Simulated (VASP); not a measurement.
# MgAl2Si2 (P-3m1) in VASP: a series of runs

Runs on MgAl2Si2. Level: PBEsol. Tasks: single point.

Everything below comes from runs of VASP 6.6.1. Logs are shortened: lines on timing, memory, paths and dates and some standing lists are left out, and cuts for length are marked.

## 1. The cell of the first run

The structure is trigonal, space group P-3m1 (No. 164). The conventional cell has a = 4.083 Å, b = 4.083 Å, c = 6.679 Å, α = 90.00°, β = 90.00°, γ = 120.00°. Within 3.8 Å of Mg (site symmetry -3m) lie 6 Si at 2.86 Å and 6 Al at 3.39 Å. Al (site symmetry 3m) has 4 Si at 2.49 to 2.61 Å and 3 Al at 2.97 Å and 3 Mg at 3.39 Å within 3.4 Å. Si (site symmetry 3m) has 4 Al at 2.49 to 2.61 Å and 3 Mg at 2.86 Å within 3.3 Å.

## 2. Single point, PBEsol

INCAR

```
PREC = Accurate
ENCUT = 600
EDIFF = 1E-6
ISMEAR = 1
SIGMA = 0.3
LREAL = False
LASPH = True
NELM = 120
ALGO = Normal
ISIF = 2
LWAVE = False
LCHARG = False
GGA = PS
NBANDS = 16
GGA_COMPAT = False
```

KPOINTS

```
Automatic mesh
0
Gamma
  7 7 4
```

POSCAR

```
MgAl2Si2
1.0
    4.0833765600      0.0000000000      0.0000000000
   -2.0416882800      3.5363078400      0.0000000000
    0.0000000000      0.0000000000      6.6794630000
Mg Al Si
1 2 2
Direct
    0.0000000000      0.0000000000      0.0000000000
    0.3333333298      0.6666666695      0.6347020007
    0.6666666702      0.3333333305      0.3652979993
    0.3333333298      0.6666666695      0.2436649997
    0.6666666702      0.3333333305      0.7563350003
```

Potentials or basis: VASP PAW PBE potentials, release 64 (Mg, Al, Si).

On the command line:

```
$ cat potpaw_PBE.64/Mg/POTCAR potpaw_PBE.64/Al/POTCAR potpaw_PBE.64/Si/POTCAR > POTCAR
$ mpirun -np 1 vasp_std > vasp.out
```

OUTCAR:

```text
PREC = Accurate
   ENCUT = 600
   EDIFF = 1E-6
   ISMEAR = 1
   LREAL = False
   LASPH = True
   NELM = 120
   ISIF = 2
   GGA = PS

 ion  position               nearest neighbor table
   1  0.000  0.000  0.000-   4 2.86   5 2.86   5 2.86   4 2.86   5 2.86   4 2.86   2 3.39   3 3.39
                             2 3.39   3 3.39   3 3.39   2 3.39
   2  0.333  0.667  0.635-   5 2.49   5 2.49   5 2.49   4 2.61   3 2.97   3 2.97   3 2.97   1 3.39
                             1 3.39   1 3.39
   3  0.667  0.333  0.365-   4 2.49   4 2.49   4 2.49   5 2.61   2 2.97   2 2.97   2 2.97   1 3.39
                             1 3.39   1 3.39
   4  0.333  0.667  0.244-   3 2.49   3 2.49   3 2.49   2 2.61   1 2.86   1 2.86   1 2.86
   5  0.667  0.333  0.756-   2 2.49   2 2.49   2 2.49   3 2.61   1 2.86   1 2.86   1 2.86

  LATTYP: Found a hexagonal cell.
 ALAT       =     4.0833765600
 C/A-ratio  =     1.6357695407

  Lattice vectors:

 A1 = (   4.0833765600,   0.0000000000,   0.0000000000)
 A2 = (  -2.0416882800,   3.5363078400,   0.0000000000)
 A3 = (   0.0000000000,   0.0000000000,   6.6794630000)

Analysis of symmetry for initial positions (statically):
=====================================================================
 Subroutine PRICEL returns:
 Original cell was already a primitive cell.

 Routine SETGRP: Setting up the symmetry group for a
 hexagonal supercell.

 Subroutine GETGRP returns: Found 12 space group operations
 (whereof 12 operations were pure point group operations)
 out of a pool of 24 trial point group operations.

The static configuration has the point symmetry D_3d.

Analysis of symmetry for dynamics (positions and initial velocities):
=====================================================================
 Subroutine PRICEL returns:
 Original cell was already a primitive cell.

 Routine SETGRP: Setting up the symmetry group for a
 hexagonal supercell.

 Subroutine GETGRP returns: Found 12 space group operations
 (whereof 12 operations were pure point group operations)
 out of a pool of 24 trial point group operations.

The dynamic configuration has the point symmetry D_3d.

 Subroutine INISYM returns: Found 12 space group operations
 (whereof 12 operations are pure point group operations),
 and found     1 'primitive' translations

----------------------------------------------------------------------------------------

                                     Primitive cell

  volume of cell :      96.4520

  direct lattice vectors                    reciprocal lattice vectors
     4.083376560  0.000000000  0.000000000     0.244895367  0.141390406  0.000000000
    -2.041688280  3.536307840  0.000000000     0.000000000  0.282780811  0.000000000
     0.000000000  0.000000000  6.679463000     0.000000000  0.000000000  0.149712634

  length of vectors
     4.083376560  4.083376565  6.679463000     0.282780812  0.282780811  0.149712634

  position of ions in fractional coordinates (direct lattice)
     0.000000000  0.000000000  0.000000000
     0.333333330  0.666666670  0.634702001
     0.666666670  0.333333330  0.365297999
     0.333333330  0.666666670  0.243665000
     0.666666670  0.333333330  0.756335000

  ion indices of the primitive-cell ions
   primitive index   ion index
                 1           1
                 2           2
                 3           3
                 4           4
                 5           5

----------------------------------------------------------------------------------------

 KPOINTS: Automatic mesh

Automatic generation of k-mesh.
 Grid dimensions read from file:
 generate k-points for:    7    7    4

 Generating k-lattice:

  Cartesian coordinates                     Fractional coordinates (reciprocal lattice)
     0.034985052  0.020198629  0.000000000     0.142857143  0.000000000  0.000000000
     0.000000000  0.040397259  0.000000000     0.000000000  0.142857143  0.000000000
     0.000000000  0.000000000  0.037428159     0.000000000  0.000000000  0.250000000

  Length of vectors
     0.040397259  0.040397259  0.037428159

  Shift w.r.t. Gamma in fractional coordinates (k-lattice)
     0.000000000  0.000000000  0.000000000

 Subroutine IBZKPT returns following result:
 ===========================================

 Found     28 irreducible k-points:

 Following reciprocal coordinates:
            Coordinates               Weight
  0.000000  0.000000  0.000000      1.000000
  0.142857  0.000000  0.000000      6.000000
  0.285714  0.000000  0.000000      6.000000
  0.428571  0.000000  0.000000      6.000000
  0.142857  0.142857  0.000000      6.000000
  0.285714  0.142857  0.000000     12.000000
[... 16 lines left out ...]
  0.285714  0.000000  0.500000      6.000000
  0.428571  0.000000  0.500000      6.000000
 [... further k-points ...]
   k-points           NKPTS =     28   k-points in BZ     NKDIM =     28   number of bands    NBANDS=     16
   number of dos      NEDOS =    301   number of ions     NIONS =      5
   total plane-waves  NPLWV =  69984
   dimension x,y,z NGX =    36 NGY =   36 NGZ =   54
   dimension x,y,z NGXF=    72 NGYF=   72 NGZF=  108
   ions per type =               1   2   2
   NGX,Y,Z   is equivalent  to a cutoff of  14.66, 14.66, 13.44 a.u.
   NGXF,Y,Z  is equivalent  to a cutoff of  29.31, 29.31, 26.88 a.u.
 SYSTEM =  unknown system
   PREC   = accura    normal or accurate (medium, high low for compatibility)
   ISTART =      0    job   : 0-new  1-cont  2-samecut
   ICHARG =      2    charge: 1-file 2-atom 10-const
   ISPIN  =      1    spin polarized calculation?
   LNONCOLLINEAR =      F non collinear calculations
   LSORBIT =      F    spin-orbit coupling
   LASPH  =      T    aspherical Exc in radial PAW
   ENCUT  =  600.0 eV  44.10 Ry    6.64 a.u.   8.16  8.16 13.34*2*pi/ulx,y,z
   NELM   =    120;   NELMIN=  2; NELMDL= -5     # of ELM steps
   EDIFF  = 0.1E-05   stopping-criterion for ELM
   LREAL  =      F    real-space projection
   EDIFFG = 0.1E-04   stopping-criterion for IOM
   NSW    =      0    number of steps for IOM
   IBRION =     -1    ionic relax: 0-MD 1-quasi-New 2-CG
   NFREE  =      0    steps in history (QN), initial steepest desc. (CG)
   ISIF   =      2    stress and relaxation
   ISYM   =      2    0-nonsym 1-usesym 2-fastsym
   POTIM  = 0.5000    time-step for ionic-motion
   TEBEG  =    0.0;   TEEND  =   0.0 temperature during run
   PSTRESS=    0.0 pullay stress
   NELECT =      16.0000    total number of electrons
   NUPDOWN=      -1.0000    fix difference up-down
   EMIN   =  10.00;   EMAX   =-10.00  energy-range for DOS
   EFERMI =   0.00;   METHOD = LEGACY
   ISMEAR =     1;   SIGMA  =   0.30  broadening in eV -4-tet -1-fermi 0-gaus
   EFERMI_NEDOS =   21; number of points for ismear=-14 and -15
   IALGO  =     38    algorithm
   IMIX   =      4    mixing-type and parameters
     AMIX     =   0.40;   BMIX     =  1.00
     AMIX_MAG =   1.60;   BMIX_MAG =  1.00
  volume/ion in A,a.u.               =      19.29       130.18
  Fermi-wavevector in a.u.,A,eV,Ry     =   0.899521  1.699848 11.008983  0.809137
  Thomas-Fermi vector in A             =   2.022365
   LORBIT       =      0    0 simple, 1 ext, 2 COOP (PROOUT), +10 PAW based schemes
   GGA     = PS    functional components
   LHFCALC =     F    Hartree Fock is set to
   AEXX    =    0.0000 exact exchange contribution
   IVDW    =     0    specifies the selected vdW correction
   LEPSILON=     F    determine dielectric tensor
   LRPA    =     F    only Hartree local field effects (RPA)
 non-spin polarized calculation
 Methfessel and Paxton  Order N= 1 SIGMA  =   0.30
  energy-cutoff  :      600.00
  volume of cell :       96.45
 maximum number of plane-waves:      3238
 NGX is ok and might be reduce to    36
   NGX = 17   NGY = 17   NGZ = 27

 number of electron      16.0000000 magnetization

 Free energy of the ion-electron system (eV)
  ---------------------------------------------------
  ext. energy  EPLUGINS =         0.00000000
  ---------------------------------------------------
  free energy    TOTEN  =       -21.44437771 eV

  energy without entropy =      -21.44231636  energy(sigma->0) =      -21.44369059

 E-fermi :   5.7528     XC(G=0):  -9.5504

 val. band max:        5.6168092814   @ k =   0.2857   0.2857   0.0000
 cond. band min:       5.7536286730   @ k =   0.4286   0.0000   0.2500
 fundamental gap:      0.1368193916
 Fermi energy:         5.7528158866

 k-point     1 :       0.0000    0.0000    0.0000
  band No.  band energies     occupation
      1      -5.1860      2.00000
      2      -2.9048      2.00000
      3      -0.3339      2.00000
      4       4.5335      2.00000
      5       4.5335      2.00000
      6       5.8902      0.30774
[... 8 lines left out ...]
     15       9.2647     -0.00000
     16      10.7259     -0.00000

 k-point     2 :       0.1429    0.0000    0.0000
  band No.  band energies     occupation
      1      -4.9711      2.00000
      2      -2.7175      2.00000
      3      -0.1176      2.00000
      4       2.9177      2.00000
      5       4.0862      2.00000
      6       4.7539      2.00003
[... 8 lines left out ...]
     15       9.4148     -0.00000
     16      10.5922     -0.00000

 k-point     3 :       0.2857    0.0000    0.0000
  band No.  band energies     occupation
      1      -4.3461      2.00000
      2      -2.2277      2.00000
      3       0.4970      2.00000
      4       0.9516      2.00000
      5       2.8675      2.00000
      6       3.4475      2.00000
[... 8 lines left out ...]
     15      10.6231     -0.00000
     16      10.8840     -0.00000
[... 362 lines left out ...]
 k-point    23 :       0.2857    0.0000    0.5000
  band No.  band energies     occupation
      1      -3.9970      2.00000
      2      -3.0933      2.00000
      3       1.0271      2.00000
      4       1.8095      2.00000
      5       3.0445      2.00000
      6       3.7499      2.00000
[... 8 lines left out ...]
     15      11.1063     -0.00000
     16      11.3906     -0.00000

 k-point    24 :       0.4286    0.0000    0.5000
  band No.  band energies     occupation
      1      -3.1541      2.00000
      2      -2.3734      2.00000
      3      -0.3601      2.00000
      4       0.2447      2.00000
      5       3.3936      2.00000
      6       3.6874      2.00000
[... 8 lines left out ...]
     15      11.9651      0.00000
     16      12.8127      0.00000

 [... further k-points ...]

------------------------ aborting loop because EDIFF is reached ----------------------------------------

  FORCE on cell =-STRESS in cart. coord.  units (eV):
  Direction    XX          YY          ZZ          XY          YZ          ZX
  --------------------------------------------------------------------------------------
  -------------------------------------------------------------------------------------
  Total       -0.7770249     -0.7770249     -1.1347390     -0.0000000      0.0000000      0.0000000
  in kB      -12.9072718    -12.9072718    -18.8493126     -0.0000000      0.0000000      0.0000000
  external PRESSURE =     -14.8879521 kB  Pullay stress =       0.0000000 kB

 VOLUME and BASIS-vectors are now :
 -----------------------------------------------------------------------------
  energy-cutoff  :      600.00
  volume of cell :       96.45
      direct lattice vectors                 reciprocal lattice vectors
     4.083376560  0.000000000  0.000000000     0.244895367  0.141390406  0.000000000
    -2.041688280  3.536307840  0.000000000     0.000000000  0.282780811  0.000000000
     0.000000000  0.000000000  6.679463000     0.000000000  0.000000000  0.149712634

 POSITION                                       TOTAL-FORCE (eV/Angst)
 -----------------------------------------------------------------------------------
      0.00000      0.00000      0.00000        -0.000000      0.000000      0.000000
     -0.00000      2.35754      4.23947        -0.000000      0.000000     -0.041173
      2.04169      1.17877      2.43999         0.000000      0.000000      0.041173
     -0.00000      2.35754      1.62755        -0.000000      0.000000     -0.056695
      2.04169      1.17877      5.05191         0.000000     -0.000000      0.056695
 -----------------------------------------------------------------------------------
    total drift:                                0.000000     -0.000000      0.000000

  FREE ENERGIE OF THE ION-ELECTRON SYSTEM (eV)
  ---------------------------------------------------
  free  energy   TOTEN  =       -21.4443777147 eV

  energy  without entropy=      -21.4423163556  energy(sigma->0) =      -21.44369059
```

Wall time 41 s (1 thread of Intel Xeon 8481C, shared host); peak memory 0.27 GiB.

What came out:

```
Free energy            : -21.4444 eV
Pressure               : -1.5 GPa
Largest force          : 0.057 eV/Å
Band gap on the k mesh : zero (bands 8 and 9 overlap by 0.43 eV)
```

Forces in eV/Å, atoms in the order of the input:
```
Mg   0.000  0.000  0.000
Al   0.000  0.000 -0.041
Al   0.000  0.000  0.041
Si   0.000  0.000 -0.057
Si   0.000  0.000  0.057
```

Stress tensor (GPa, compression positive):
```
-1.29  0.00  0.00
 0.00 -1.29  0.00
 0.00  0.00 -1.88
```

Levels at points of the mesh, in eV from the Fermi level:
```tsv
k point	band 5	band 6	band 7	band 8	band 9	band 10	band 11	band 12
(0.00, 0.00, 0.00)	-1.22	0.14	0.25	0.25	1.16	2.26	2.26	2.78
(0.00, 0.00, 0.50)	-0.99	-0.99	-0.14	-0.14	1.06	2.17	2.55	2.55
```

Caveat: the PAW data sets were made with another functional, which shifts forces and pressure a little.

## 3. Single point, PBEsol

INCAR

```
PREC = Accurate
ENCUT = 600
EDIFF = 1E-6
ISMEAR = 1
SIGMA = 0.05
LREAL = F
LASPH = T
NELM = 120
ALGO = Normal
ISIF = 2
LWAVE = F
LCHARG = F
GGA = PS
NBANDS = 16
GGA_COMPAT = F
```

KPOINTS is that of step 2.

POSCAR is that of step 2.

Potentials or basis: VASP PAW PBE potentials, release 64 (Mg, Al, Si).

On the command line:

```
$ cat potpaw_PBE.64/Mg/POTCAR potpaw_PBE.64/Al/POTCAR potpaw_PBE.64/Si/POTCAR > POTCAR
$ mpirun -np 1 vasp_std > vasp.out
```

Wall time 45 s (1 thread of Intel Xeon (Emerald Rapids), shared host); peak memory 0.27 GiB.

It converged, with:

```
Free energy            : -21.4432 eV
Pressure               : -1.5 GPa
Largest force          : 0.059 eV/Å
Band gap on the k mesh : zero (bands 8 and 9 overlap by 0.42 eV)
```

Forces on the atoms (eV/Å):
```
Mg   0.000  0.000  0.000
Al   0.000  0.000 -0.050
Al   0.000  0.000  0.050
Si   0.000  0.000 -0.059
Si   0.000  0.000  0.059
```

Stress tensor (GPa, compression positive):
```
-1.29  0.00  0.00
 0.00 -1.29  0.00
 0.00  0.00 -1.98
```

Levels at points of the mesh, in eV from the Fermi level:
| k point | band 5 | band 6 | band 7 | band 8 | band 9 | band 10 | band 11 | band 12 |
| --- | --- | --- | --- | --- | --- | --- | --- | --- |
| (0.00, 0.00, 0.00) | -1.24 | 0.12 | 0.22 | 0.22 | 1.13 | 2.24 | 2.24 | 2.76 |
| (0.00, 0.00, 0.50) | -1.01 | -1.01 | -0.16 | -0.16 | 1.04 | 2.15 | 2.53 | 2.53 |

Caveat: the PAW data sets were made with another functional, which shifts forces and pressure a little.

The gap in the log of VASP goes by the Fermi energy; the results here count the filled bands.